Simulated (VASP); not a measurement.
# Rb in VASP: single point with LDA

Aim: the single point of Rb with LDA.

All numbers are computed with VASP 6.6.1; they aren't measurements. Logs are shortened: lines on timing, memory, paths and dates and some standing lists are left out, and cuts for length are marked.

## 1. The cell of the first run

The cell holds a slab with vacuum, 8 atoms: a = 9.295 Å, b = 12.533 Å, c = 29.018 Å, α = 90.00°, β = 90.00°, γ = 160.71°.

## 2. Single point, LDA

Contents of INCAR:

```
SYSTEM = Rb
PREC = Accurate
ENCUT = 520
EDIFF = 1E-7
ISMEAR = -1
SIGMA = 0.05
LREAL = .FALSE.
LASPH = .TRUE.
NELM = 100
ALGO = Normal
ISIF = 2
LWAVE = .FALSE.
LCHARG = .TRUE.
LVHAR = .TRUE.
NBANDS = 46
KPAR = 4
```

Contents of KPOINTS:

```
regular mesh
0
G
  12 12 1
  0 0 0
```

Contents of POSCAR:

```
Rb
1.0
    9.2948409750      0.0000000000      0.0000000000
  -11.8297976045      4.1395668416      0.0000000000
    0.0000000000      0.0000000000     29.0176216763
Rb
8
Direct
    0.0454353525      0.0454353525      0.7414643139
    0.5949154510      0.0949154510      0.6873652955
    0.4636516334      0.4636516334      0.6026808559
    0.0833333332      0.5833333332      0.5394283120
    0.7500000002      0.7500000002      0.4605716880
    0.3696816999      0.8696816999      0.3973191441
    0.2384178823      0.2384178823      0.3126347045
    0.7878979808      0.2878979808      0.2585356861
```

Potentials or basis: VASP PAW LDA potentials, release 64 (Rb_sv).

Started as:

```
> cat potpaw_LDA.64/Rb_sv/POTCAR > POTCAR
> mpirun -np 4 vasp_std > vasp.out
```

OUTCAR:

```text
SYSTEM = Rb
   PREC = Accurate
   ENCUT = 520
   EDIFF = 1E-7
   ISMEAR = -1
   LREAL = .FALSE.
   LASPH = .TRUE.
   NELM = 100
   ISIF = 2

 ion  position               nearest neighbor table
   1  0.045  0.045  0.741-   3 4.51   2 4.79   2 4.79   3 4.92   2 5.03
   2  0.595  0.095  0.687-   3 4.71   3 4.71   1 4.79   1 4.79   4 4.90   4 4.96   1 5.03
   3  0.464  0.464  0.603-   5 4.35   1 4.51   2 4.71   2 4.71   4 4.74   4 4.74   1 4.92   4 5.30
                             5 5.39
   4  0.083  0.583  0.539-   6 4.35   3 4.74   3 4.74   5 4.85   5 4.85   2 4.90   2 4.96   3 5.30
                             6 5.39   5 5.61
   5  0.750  0.750  0.461-   3 4.35   6 4.74   6 4.74   4 4.85   4 4.85   7 4.90   7 4.96   6 5.30
                             3 5.39   4 5.61
   6  0.370  0.870  0.397-   4 4.35   8 4.51   7 4.71   7 4.71   5 4.74   5 4.74   8 4.92   5 5.30
                             4 5.39
   7  0.238  0.238  0.313-   6 4.71   6 4.71   8 4.79   8 4.79   5 4.90   5 4.96   8 5.03
   8  0.788  0.288  0.259-   6 4.51   7 4.79   7 4.79   6 4.92   7 5.03

  LATTYP: Found a simple orthorhombic cell.
 ALAT       =     4.8540723882
 B/A-ratio  =     1.6329931619
 C/A-ratio  =     5.9779952493

  Lattice vectors:

 A1 = (  -2.5349566295,   4.1395668416,   0.0000000000)
 A2 = (  -6.7598843455,  -4.1395668416,   0.0000000000)
 A3 = (   0.0000000000,   0.0000000000,  29.0176216763)

Analysis of symmetry for initial positions (statically):
=====================================================================
 Subroutine PRICEL returns:
 Original cell was already a primitive cell.

 Routine SETGRP: Setting up the symmetry group for a
 simple orthorhombic supercell.

 Subroutine GETGRP returns: Found  4 space group operations
 (whereof  2 operations were pure point group operations)
 out of a pool of  8 trial point group operations.

The static configuration has the point symmetry C_1h.
 The point group associated with its full space group is C_2h.

Analysis of symmetry for dynamics (positions and initial velocities):
=====================================================================
 Subroutine PRICEL returns:
 Original cell was already a primitive cell.

 Routine SETGRP: Setting up the symmetry group for a
 simple orthorhombic supercell.

 Subroutine GETGRP returns: Found  4 space group operations
 (whereof  2 operations were pure point group operations)
 out of a pool of  8 trial point group operations.

The dynamic configuration has the point symmetry C_1h.
[... 117 lines left out ...]
   NFREE  =      0    steps in history (QN), initial steepest desc. (CG)
   ISIF   =      2    stress and relaxation
   ISYM   =      2    0-nonsym 1-usesym 2-fastsym
   POTIM  = 0.5000    time-step for ionic-motion
   TEBEG  =    0.0;   TEEND  =   0.0 temperature during run
   PSTRESS=    0.0 pullay stress
   NELECT =      72.0000    total number of electrons
   NUPDOWN=      -1.0000    fix difference up-down
   EMIN   =  10.00;   EMAX   =-10.00  energy-range for DOS
   EFERMI =   0.00;   METHOD = LEGACY
   ISMEAR =    -1;   SIGMA  =   0.05  broadening in eV -4-tet -1-fermi 0-gaus
   EFERMI_NEDOS =   21; number of points for ismear=-14 and -15
   IALGO  =     38    algorithm
   IMIX   =      4    mixing-type and parameters
     AMIX     =   0.40;   BMIX     =  1.00
     AMIX_MAG =   1.60;   BMIX_MAG =  1.00
  volume/ion in A,a.u.               =     139.56       941.81
  Fermi-wavevector in a.u.,A,eV,Ry     =   0.656497  1.240600  5.863953  0.430988
  Thomas-Fermi vector in A             =   1.727708
   LORBIT       =      0    0 simple, 1 ext, 2 COOP (PROOUT), +10 PAW based schemes
   GGA     = CA    functional components
   LHFCALC =     F    Hartree Fock is set to
   AEXX    =    0.0000 exact exchange contribution
   IVDW    =     0    specifies the selected vdW correction
   LEPSILON=     F    determine dielectric tensor
   LRPA    =     F    only Hartree local field effects (RPA)
 non-spin polarized calculation
  energy-cutoff  :      520.00
  volume of cell :     1116.50
 maximum number of plane-waves:     30142
 NGX is ok and might be reduce to    70
   NGX = 35   NGY = 47   NGZ =107

 number of electron      72.0000000 magnetization

 Free energy of the ion-electron system (eV)
  ---------------------------------------------------
  ext. energy  EPLUGINS =         0.00000000
  ---------------------------------------------------
  free energy    TOTEN  =        -7.94726541 eV

  energy without entropy =       -7.88914815  energy(sigma->0) =       -7.91820678

 E-fermi :  -0.9000     XC(G=0):  -3.9379

 val. band max:       -0.9028126015   @ k =  -0.3333   0.3333   0.0000
 cond. band min:      -0.8886725790   @ k =   0.3333   0.1667   0.0000
 fundamental gap:      0.0141400225
 Fermi energy:        -0.8999991118

 k-point     1 :       0.0000    0.0000    0.0000
  band No.  band energies     occupation
      1     -29.8855      2.00000
      2     -29.8855      2.00000
      3     -29.7164      2.00000
      4     -29.7164      2.00000
      5     -29.6377      2.00000
      6     -29.6362      2.00000
[... 1165 lines left out ...]
     45       0.5395      0.00000
     46       0.6457      0.00000

 [... further k-points ...]

------------------------ aborting loop because EDIFF is reached ----------------------------------------

  FORCE on cell =-STRESS in cart. coord.  units (eV):
  Direction    XX          YY          ZZ          XY          YZ          ZX
  --------------------------------------------------------------------------------------
  -------------------------------------------------------------------------------------
  Total       -0.8890165     -0.9231573      0.2456316      0.0334509     -0.1319440      0.0807988
  in kB       -1.2757388     -1.3247307      0.3524813      0.0480021     -0.1893396      0.1159463
  external PRESSURE =      -0.7493294 kB  Pullay stress =       0.0000000 kB

 VOLUME and BASIS-vectors are now :
 -----------------------------------------------------------------------------
  energy-cutoff  :      520.00
  volume of cell :     1116.50
      direct lattice vectors                 reciprocal lattice vectors
     9.294840975  0.000000000  0.000000000     0.107586564  0.307454215  0.000000000
   -11.829797604  4.139566842  0.000000000     0.000000000  0.241571169  0.000000000
     0.000000000  0.000000000 29.017621676     0.000000000  0.000000000  0.034461818

 POSITION                                       TOTAL-FORCE (eV/Angst)
 -----------------------------------------------------------------------------------
     -0.11518      0.18808     21.51553         0.001362     -0.002223      0.006428
      4.40681      0.39291     19.94571         0.001007     -0.001644      0.001023
     -1.17534      1.91932     17.48837        -0.000030      0.000049      0.001206
     -6.12615      2.41475     15.65293         0.022219     -0.036283      0.064933
     -1.90122      3.10468     13.36469        -0.022219      0.036283     -0.064933
     -6.85203      3.60011     11.52926         0.000030     -0.000049     -0.001206
     -0.60438      0.98695      9.07192        -0.001007      0.001644     -0.001023
      3.91761      1.19177      7.50209        -0.001362      0.002223     -0.006428
 -----------------------------------------------------------------------------------
    total drift:                                0.000002     -0.000001      0.000000

  FREE ENERGIE OF THE ION-ELECTRON SYSTEM (eV)
  ---------------------------------------------------
  free  energy   TOTEN  =        -7.9472654147 eV

  energy  without entropy=       -7.8891481477  energy(sigma->0) =       -7.91820678
```

OSZICAR:

```text
N       E                     dE             d eps       ncg     rms          rms(c)
DAV:   1     0.602770808655E+03    0.60277E+03   -0.25570E+04  5148   0.112E+03
DAV:   2     0.874059869697E+02   -0.51536E+03   -0.50808E+03  5842   0.250E+02
DAV:   3    -0.452221060599E+01   -0.91928E+02   -0.91522E+02  6194   0.888E+01
[... 15 lines left out ...]
DAV:  19    -0.794726016860E+01   -0.16190E-04   -0.14127E-06  3458   0.186E-03    0.398E-04
DAV:  20    -0.794726409747E+01   -0.39289E-05   -0.34112E-07  3702   0.847E-04    0.255E-04
DAV:  21    -0.794726518431E+01   -0.10868E-05   -0.78980E-08  3492   0.440E-04    0.121E-04
DAV:  22    -0.794726536502E+01   -0.18070E-06    0.17278E-08  3576   0.306E-04    0.560E-05
DAV:  23    -0.794726541467E+01   -0.49653E-07    0.32102E-08  3348   0.136E-04
   1 F= -.79472654E+01 E0= -.79182068E+01  d E =-.581173E-01
```

stdout:

```text
POSCAR found type information on POSCAR Rb
 POSCAR found :  1 types and       8 ions
 scaLAPACK will be used
 LDA part: xc-table for (Slater(with rela. corr.)+CA(PZ))
 , standard interpolation
 POSCAR, INCAR and KPOINTS ok, starting setup
 FFT: planning ... GRIDC
 FFT: planning ... GRID_SOFT
 FFT: planning ... GRID
 WAVECAR not read
 entering main loop
```

Run time: 77 min. Hardware: 4 MPI ranks of AMD EPYC 7R13 (Zen 3), shared host; peak memory 2.7 GiB.

What came out:

| Property | Result |
| --- | --- |
| Free energy | -7.9473 eV |
| Largest force | 0.078 eV/Å |
| Band gap on the k mesh | zero (bands 36 and 37 overlap by 1.04 eV) |

Forces in eV/Å, atoms in the order of the input:
```
Rb   0.001 -0.002  0.006
Rb   0.001 -0.002  0.001
Rb   0.000  0.000  0.001
Rb   0.022 -0.036  0.065
Rb  -0.022  0.036 -0.065
Rb   0.000  0.000 -0.001
Rb  -0.001  0.002 -0.001
Rb  -0.001  0.002 -0.006
```

Levels at points of the mesh, in eV from the Fermi level:
```tsv
k point	band 33	band 34	band 35	band 36	band 37	band 38	band 39	band 40
(0.00, 0.00, 0.00)	-2.04	-1.71	-1.17	-0.46	0.19	0.32	0.59	0.81
(0.50, 0.00, 0.00)	-0.28	-0.18	-0.06	0.12	0.37	0.59	1.08	1.09
(0.00, 0.50, 0.00)	0.16	0.16	0.35	0.35	0.44	0.44	0.59	0.59
(0.50, 0.50, 0.00)	-1.31	-1.31	-0.99	-0.99	-0.51	-0.51	0.05	0.05
```

Caveat: there is no dipole correction, which matters where the two faces differ.
